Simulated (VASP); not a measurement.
PdPt:

```
Pt Pd
1.0
     1.38340    0.79871    4.56037
    -1.38340    0.79871    4.56037
     0.00000   -1.59741    4.56037
Pt Pd
1 1
Direct
  0.50000 0.50000 0.50000
  0.00000 0.00000 0.00000
```

The cell comes from a database or a generator and needn't be the stable form of this composition.

```yaml
Program: VASP 6.6.1
Task: relaxation of cell and atoms
Functional: PBEsol
Potentials_or_basis: VASP PAW PBE potentials, release 64 (Pt, Pd)
Cutoff: 600 eV
k_mesh: 11 × 11 × 11
Occupations: fermi-dirac, width 0.05 eV
Spin: no spin polarisation
```

At the start: pressure -6.2 GPa; volume 15.12 Å³/atom.

**Question.** Where does the relaxation end?

**Answer.** Over 6 steps the energy falls by 8.4 meV/atom and the volume is 14.72 Å³/atom (-2.6 %); space group R-3m (No. 166, to 0.05 Å).

Step by step:
| step | energy change (eV) | largest force (eV/Å) | pressure (GPa) | volume (Å³) |
| --- | --- | --- | --- | --- |
| 1 | 0.0000 | 0.0000 | -6.15 | 30.23 |
| 2 | 0.0678 | 0.0000 | 17.18 | 27.76 |
| 3 | -0.0160 | 0.0000 | -0.05 | 29.45 |
| 4 | -0.0160 | 0.0000 | 0.08 | 29.43 |
| 5 | -0.0167 | 0.0000 | 0.06 | 29.43 |
| 6 | -0.0167 | 0.0000 | 0.04 | 29.43 |

Final structure:
```
Pt Pd
1.0
     1.37570    0.79426    4.48964
    -1.37570    0.79426    4.48964
     0.00000   -1.58852    4.48964
Pt Pd
1 1
Direct
  0.50000 0.50000 0.50000
  0.00000 0.00000 0.00000
```

Caveat: the PAW data sets were made with another functional, which shifts forces and pressure a little.

The PBEsol cell relaxation behind this (2 atoms in its input) took 5.5 min on one MPI rank of Intel Xeon 6975P-C (Granite Rapids). The command was `mpirun -np 1 vasp_std > vasp.out`. The host was shared with other jobs, which can slow a run.
